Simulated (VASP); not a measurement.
# TlNi2S2 (P1) in VASP: single point with PBEsol+D3(BJ)

Aim: the single point of TlNi2S2 with PBEsol+D3(BJ).

Program: VASP 6.6.1. These are calculated values, not measurements. Logs are shortened: lines on timing, memory, paths and dates and some standing lists are left out, and cuts for length are marked.

**1. The cell of the first run**

The typed cell holds 5 atoms: a = 7.043 Å, b = 7.008 Å, c = 7.007 Å, α = 149.07°, β = 149.17°, γ = 43.97°.

**2. Single point, PBEsol+D3(BJ)**

File INCAR:

```
SYSTEM = TlNi2S2
PREC     = Accurate       ! precision mode
ENCUT    = 520            ! plane-wave cutoff, eV
EDIFF    = 1E-7           ! SCF threshold, eV
ISMEAR   = 0              ! smearing method
SIGMA    = 0.1            ! smearing width, eV
LREAL    = .FALSE.        ! projectors in reciprocal space
LASPH    = .TRUE.         ! aspherical terms in the spheres
NELM     = 100            ! most SCF steps
ALGO     = Normal         ! electronic algorithm
ISIF     = 2              ! what is computed and relaxed
LWAVE    = .FALSE.        ! write WAVECAR
LCHARG   = .TRUE.         ! write CHGCAR
GGA      = PS             ! functional
IVDW     = 12             ! dispersion correction
LELF     = .TRUE.         ! ELF
LVHAR    = .TRUE.       
NBANDS   = 30             ! bands
```

File KPOINTS:

```
regular mesh
0
G
  6 6 6
  0 0 0
```

File POSCAR:

```
TlNi2S2
1.0
   -1.8533884587      1.8318233668      6.5435047455
    1.8730971066     -1.8812611375      6.4856077771
    1.8637959790      1.9022908230     -6.4809102132
Tl Ni S
1 2 2
Direct
   -0.0072182208      0.0269030304      0.0193763977
    0.7375267458      0.2564577476      0.4939650831
    0.2270168534      0.7547673901      0.4722212865
    0.3492979503      0.3686955372     -0.0003944693
    0.6347240542      0.6468546838      0.0038598569
```

Potentials or basis: VASP PAW PBE potentials, release 64 (Tl_d, Ni, S).

The run is started by

```sh
$ cat potpaw_PBE.64/Tl_d/POTCAR potpaw_PBE.64/Ni/POTCAR potpaw_PBE.64/S/POTCAR > POTCAR
$ mpirun -np 1 vasp_std > vasp.out
```

OUTCAR:

```text
SYSTEM = TlNi2S2
   PREC = Accurate
   ENCUT = 520
   EDIFF = 1E-7
   ISMEAR = 0
   LREAL = .FALSE.
   LASPH = .TRUE.
   NELM = 100
   ISIF = 2
   GGA = PS
   IVDW = 12
 IVDW          = 12

 ion  position               nearest neighbor table
   1  0.993  0.027  0.019-   5 3.13   4 3.17   4 3.19   5 3.19   5 3.23   4 3.23   5 3.25   4 3.29

   2  0.738  0.256  0.494-   4 2.33   5 2.36   5 2.37   4 2.37   3 2.60   3 2.61   3 2.65   3 2.71

   3  0.227  0.755  0.472-   4 2.28   4 2.35   5 2.35   5 2.46   2 2.60   2 2.61   2 2.65   2 2.71

   4  0.349  0.369  1.000-   3 2.28   2 2.33   3 2.35   2 2.37   1 3.17   1 3.19   1 3.23   1 3.29

   5  0.635  0.647  0.004-   3 2.35   2 2.36   2 2.37   3 2.46   1 3.13   1 3.19   1 3.23   1 3.25

  LATTYP: Found a triclinic cell.
 ALAT       =    12.6819511601
 B/A-ratio  =     0.6565891333
 C/A-ratio  =     1.0273830152
 COS(alpha) =     0.0033506668
 COS(beta)  =     0.5173964443
 COS(gamma) =     0.8549200978

  Lattice vectors:

 A1 = (  -9.3167671096,   5.5238781856,   6.5967041500)
 A2 = (  -7.4633786509,   3.6920548188,   0.0531994045)
 A3 = (   0.0197086479,  -0.0494377707,  13.0291125226)

Analysis of symmetry for initial positions (statically):
=====================================================================
 Subroutine PRICEL returns:
 Original cell was already a primitive cell.

 Routine SETGRP: Setting up the symmetry group for a
 triclinic supercell.

 Subroutine GETGRP returns: Found  1 space group operations
 (whereof  1 operations were pure point group operations)
 out of a pool of  2 trial point group operations.

The static configuration has the point symmetry C_1 .

Analysis of symmetry for dynamics (positions and initial velocities):
=====================================================================
 Subroutine PRICEL returns:
 Original cell was already a primitive cell.

 Routine SETGRP: Setting up the symmetry group for a
 triclinic supercell.

 Subroutine GETGRP returns: Found  1 space group operations
 (whereof  1 operations were pure point group operations)
 out of a pool of  2 trial point group operations.

The dynamic configuration has the point symmetry C_1 .

 Subroutine INISYM returns: Found  1 space group operations
 (whereof  1 operations are pure point group operations),
 and found     1 'primitive' translations

----------------------------------------------------------------------------------------

                                     Primitive cell

  volume of cell :      90.9082

  direct lattice vectors                    reciprocal lattice vectors
    -1.853388459  1.831823367  6.543504745    -0.001597519  0.266502020  0.077764832
     1.873097107 -1.881261137  6.485607777     0.267517417 -0.002025269  0.076338850
     1.863795979  1.902290823 -6.480910213     0.266098373  0.267049237  0.000610777

  length of vectors
     7.043300361  7.007905855  7.006756954     0.277620690  0.278203684  0.376993384

  position of ions in fractional coordinates (direct lattice)
     0.992781779  0.026903030  0.019376398
     0.737526746  0.256457748  0.493965083
     0.227016853  0.754767390  0.472221287
     0.349297950  0.368695537  0.999605531
     0.634724054  0.646854684  0.003859857

  ion indices of the primitive-cell ions
   primitive index   ion index
                 1           1
                 2           2
                 3           3
                 4           4
                 5           5

----------------------------------------------------------------------------------------

 KPOINTS: regular mesh

Automatic generation of k-mesh.
 Grid dimensions read from file:
 generate k-points for:    6    6    6

 Generating k-lattice:

  Cartesian coordinates                     Fractional coordinates (reciprocal lattice)
    -0.000266253  0.044417003  0.012960805     0.166666667 -0.000000000  0.000000000
     0.044586236 -0.000337545  0.012723142     0.000000000  0.166666667 -0.000000000
     0.044349729  0.044508206  0.000101796    -0.000000000 -0.000000000  0.166666667

  Length of vectors
     0.046270115  0.046367281  0.062832231

  Shift w.r.t. Gamma in fractional coordinates (k-lattice)
     0.000000000  0.000000000  0.000000000

 Subroutine IBZKPT returns following result:
 ===========================================

 Found    112 irreducible k-points:

 Following reciprocal coordinates:
            Coordinates               Weight
  0.000000  0.000000  0.000000      1.000000
  0.166667 -0.000000  0.000000      2.000000
  0.333333  0.000000 -0.000000      2.000000
  0.500000  0.000000  0.000000      1.000000
  0.000000  0.166667  0.000000      2.000000
  0.166667  0.166667  0.000000      2.000000
[... 16 lines left out ...]
  0.333333  0.000000  0.166667      2.000000
  0.500000 -0.000000  0.166667      2.000000
 [... further k-points ...]
   k-points           NKPTS =    112   k-points in BZ     NKDIM =    112   number of bands    NBANDS=     30
   number of dos      NEDOS =    301   number of ions     NIONS =      5
   total plane-waves  NPLWV = 157464
   dimension x,y,z NGX =    54 NGY =   54 NGZ =   54
   dimension x,y,z NGXF=   108 NGYF=  108 NGZF=  108
   ions per type =               1   2   2
   NGX,Y,Z   is equivalent  to a cutoff of  12.75, 12.81, 12.81 a.u.
   NGXF,Y,Z  is equivalent  to a cutoff of  25.49, 25.62, 25.62 a.u.
 SYSTEM =  TlNi2S2
   PREC   = accura    normal or accurate (medium, high low for compatibility)
   ISTART =      0    job   : 0-new  1-cont  2-samecut
   ICHARG =      2    charge: 1-file 2-atom 10-const
   ISPIN  =      1    spin polarized calculation?
   LNONCOLLINEAR =      F non collinear calculations
   LSORBIT =      F    spin-orbit coupling
   LASPH  =      T    aspherical Exc in radial PAW
   ENCUT  =  520.0 eV  38.22 Ry    6.18 a.u.  13.10 13.03 13.03*2*pi/ulx,y,z
   NELM   =    100;   NELMIN=  2; NELMDL= -5     # of ELM steps
   EDIFF  = 0.1E-06   stopping-criterion for ELM
   LREAL  =      F    real-space projection
   EDIFFG = 0.1E-05   stopping-criterion for IOM
   NSW    =      0    number of steps for IOM
   IBRION =     -1    ionic relax: 0-MD 1-quasi-New 2-CG
   NFREE  =      0    steps in history (QN), initial steepest desc. (CG)
   ISIF   =      2    stress and relaxation
   ISYM   =      2    0-nonsym 1-usesym 2-fastsym
   POTIM  = 0.5000    time-step for ionic-motion
   TEBEG  =    0.0;   TEEND  =   0.0 temperature during run
   PSTRESS=    0.0 pullay stress
   NELECT =      45.0000    total number of electrons
   NUPDOWN=      -1.0000    fix difference up-down
   EMIN   =  10.00;   EMAX   =-10.00  energy-range for DOS
   EFERMI =   0.00;   METHOD = LEGACY
   ISMEAR =     0;   SIGMA  =   0.10  broadening in eV -4-tet -1-fermi 0-gaus
   EFERMI_NEDOS =   21; number of points for ismear=-14 and -15
   IALGO  =     38    algorithm
   IMIX   =      4    mixing-type and parameters
     AMIX     =   0.40;   BMIX     =  1.00
     AMIX_MAG =   1.60;   BMIX_MAG =  1.00
  volume/ion in A,a.u.               =      18.18       122.70
  Fermi-wavevector in a.u.,A,eV,Ry     =   1.295024  2.447241 22.818170  1.677088
  Thomas-Fermi vector in A             =   2.426570
   LORBIT       =      0    0 simple, 1 ext, 2 COOP (PROOUT), +10 PAW based schemes
   GGA     = PS    functional components
   LHFCALC =     F    Hartree Fock is set to
   AEXX    =    0.0000 exact exchange contribution
   IVDW    =    12    specifies the selected vdW correction
   LEPSILON=     F    determine dielectric tensor
   LRPA    =     F    only Hartree local field effects (RPA)
 non-spin polarized calculation
 Gauss-broadening in eV      SIGMA  =   0.10
  energy-cutoff  :      520.00
  volume of cell :       90.91
 maximum number of plane-waves:      2472
 NGX is ok and might be reduce to    54
   NGX = 27   NGY = 27   NGZ = 27

 number of electron      45.0000010 magnetization

 Free energy of the ion-electron system (eV)
  ---------------------------------------------------
  ext. energy  EPLUGINS =         0.00000000
  ---------------------------------------------------
  free energy    TOTEN  =       -25.03974603 eV

  energy without entropy =      -25.00835408  energy(sigma->0) =      -25.02405005

 E-fermi :   6.4255     XC(G=0): -10.8843

 val. band max:        6.4216280931   @ k =   0.0000   0.5000   0.3333
 cond. band min:       6.4255816426   @ k =   0.0000  -0.3333   0.3333
 fundamental gap:      0.0039535494
 Fermi energy:         6.4254603750

 k-point     1 :       0.0000    0.0000    0.0000
  band No.  band energies     occupation
      1      -7.8556      2.00000
      2      -6.8255      2.00000
      3      -4.7619      2.00000
      4      -4.6525      2.00000
      5      -4.5251      2.00000
      6      -4.5201      2.00000
[... 22 lines left out ...]
     29      12.4786      0.00000
     30      12.5015      0.00000

 k-point     2 :       0.1667   -0.0000    0.0000
  band No.  band energies     occupation
      1      -7.6994      2.00000
      2      -6.8180      2.00000
      3      -4.7244      2.00000
      4      -4.6157      2.00000
      5      -4.5177      2.00000
      6      -4.5067      2.00000
[... 22 lines left out ...]
     29      12.2957      0.00000
     30      12.5178      0.00000

 k-point     3 :       0.3333    0.0000   -0.0000
  band No.  band energies     occupation
      1      -7.3286      2.00000
      2      -6.8202      2.00000
      3      -4.6853      2.00000
      4      -4.5424      2.00000
      5      -4.5173      2.00000
      6      -4.5032      2.00000
[... 22 lines left out ...]
     29      12.3883      0.00000
     30      12.7981      0.00000

 k-point     4 :       0.5000    0.0000    0.0000
  band No.  band energies     occupation
      1      -7.0649      2.00000
      2      -6.8725      2.00000
      3      -4.6735      2.00000
      4      -4.5685      2.00000
      5      -4.4964      2.00000
      6      -4.4801      2.00000
[... 22 lines left out ...]
     29      12.0307      0.00000
     30      12.5379      0.00000

 k-point     5 :       0.0000    0.1667    0.0000
  band No.  band energies     occupation
      1      -7.6973      2.00000
      2      -6.8175      2.00000
      3      -4.7270      2.00000
      4      -4.6139      2.00000
      5      -4.5184      2.00000
      6      -4.5053      2.00000
[... 22 lines left out ...]
     29      12.2727      0.00000
     30      12.5687      0.00000
[... 526 lines left out ...]
     29      12.1879      0.00000
     30      12.4814      0.00000

 k-point    22 :       0.1667   -0.0000    0.1667
  band No.  band energies     occupation
      1      -7.2424      2.00000
      2      -6.7293      2.00000
      3      -4.6160      2.00000
      4      -4.5644      2.00000
      5      -4.5579      2.00000
      6      -4.5037      2.00000
[... 22 lines left out ...]
     29      11.8699      0.00000
     30      13.0602      0.00000

 k-point    23 :       0.3333    0.0000    0.1667
  band No.  band energies     occupation
      1      -6.9876      2.00000
      2      -6.7819      2.00000
      3      -4.6042      2.00000
      4      -4.5694      2.00000
      5      -4.5371      2.00000
      6      -4.5000      2.00000
[... 22 lines left out ...]
     29      12.4026      0.00000
     30      13.1001      0.00000

 k-point    24 :       0.5000   -0.0000    0.1667
  band No.  band energies     occupation
      1      -7.1947      2.00000
      2      -6.7799      2.00000
      3      -4.6163      2.00000
      4      -4.5646      2.00000
      5      -4.5527      2.00000
      6      -4.5062      2.00000
[... 22 lines left out ...]
     29      12.5245      0.00000
     30      12.6639      0.00000

 [... further k-points ...]

------------------------ aborting loop because EDIFF is reached ----------------------------------------

 Edisp (eV)   -1.61593

 E8    (eV) :    -1.0572

  FORCE on cell =-STRESS in cart. coord.  units (eV):
  Direction    XX          YY          ZZ          XY          YZ          ZX
  --------------------------------------------------------------------------------------
  -------------------------------------------------------------------------------------
  Total      -6.04308    -5.79450    -7.12628    -0.12747    -0.08266    -0.12593
  in kB    -106.50391  -102.12303  -125.59441    -2.24648    -1.45680    -2.21935
  external pressure =     -111.41 kB  Pullay stress =        0.00 kB

 VOLUME and BASIS-vectors are now :
 -----------------------------------------------------------------------------
  energy-cutoff  :      520.00
  volume of cell :       90.91
      direct lattice vectors                 reciprocal lattice vectors
    -1.853388459  1.831823367  6.543504745    -0.001597519  0.266502020  0.077764832
     1.873097107 -1.881261137  6.485607777     0.267517417 -0.002025269  0.076338850
     1.863795979  1.902290823 -6.480910213     0.266098373  0.267049237  0.000610777

 POSITION                                       TOTAL-FORCE (eV/Angst)
 -----------------------------------------------------------------------------------
     -1.75350      1.80485      6.54518        -0.067687      0.004876      0.033318
      0.03410      1.80822      3.28795        -0.007991      0.011647     -0.143558
      1.87313     -0.10576      3.32019         0.152984      0.198848     -0.103293
      1.90628      1.84778     -1.80151        -0.081804     -0.078017     -1.827401
      0.04243     -0.04686      8.32355         0.004498     -0.137354      2.040933
 -----------------------------------------------------------------------------------
    total drift:                                0.000022      0.000043     -0.000031

  FREE ENERGIE OF THE ION-ELECTRON SYSTEM (eV)
  ---------------------------------------------------
  free  energy   TOTEN  =       -26.6556798972 eV

  energy  without entropy=      -26.6242879434  energy(sigma->0) =      -26.63998392
```

Run time: 7.7 min. Hardware: 1 thread of Intel Xeon 6975P-C (Granite Rapids), shared host; peak memory 0.57 GiB.

Results:

```
Free energy                : -26.6557 eV
Pressure                   : -11.1 GPa
Largest force              : 2.046 eV/Å
Band gap on the k mesh     : zero (an odd number of electrons rules out a gap without spin polarisation)
Dispersion energy per atom : -0.323 eV
```

Forces on the atoms (eV/Å):
```
Tl  -0.068  0.005  0.033
Ni  -0.008  0.012 -0.144
Ni   0.153  0.199 -0.103
S   -0.082 -0.078 -1.827
S    0.004 -0.137  2.041
```

Caveat: the cell stands under tension; the PAW data sets were made with another functional, which shifts forces and pressure a little; spin-orbit coupling is left out, which moves the levels of the heavy elements; the run has no spin polarisation. Spin polarisation is off, so any magnetic state and its effect on volume and gap are missing.
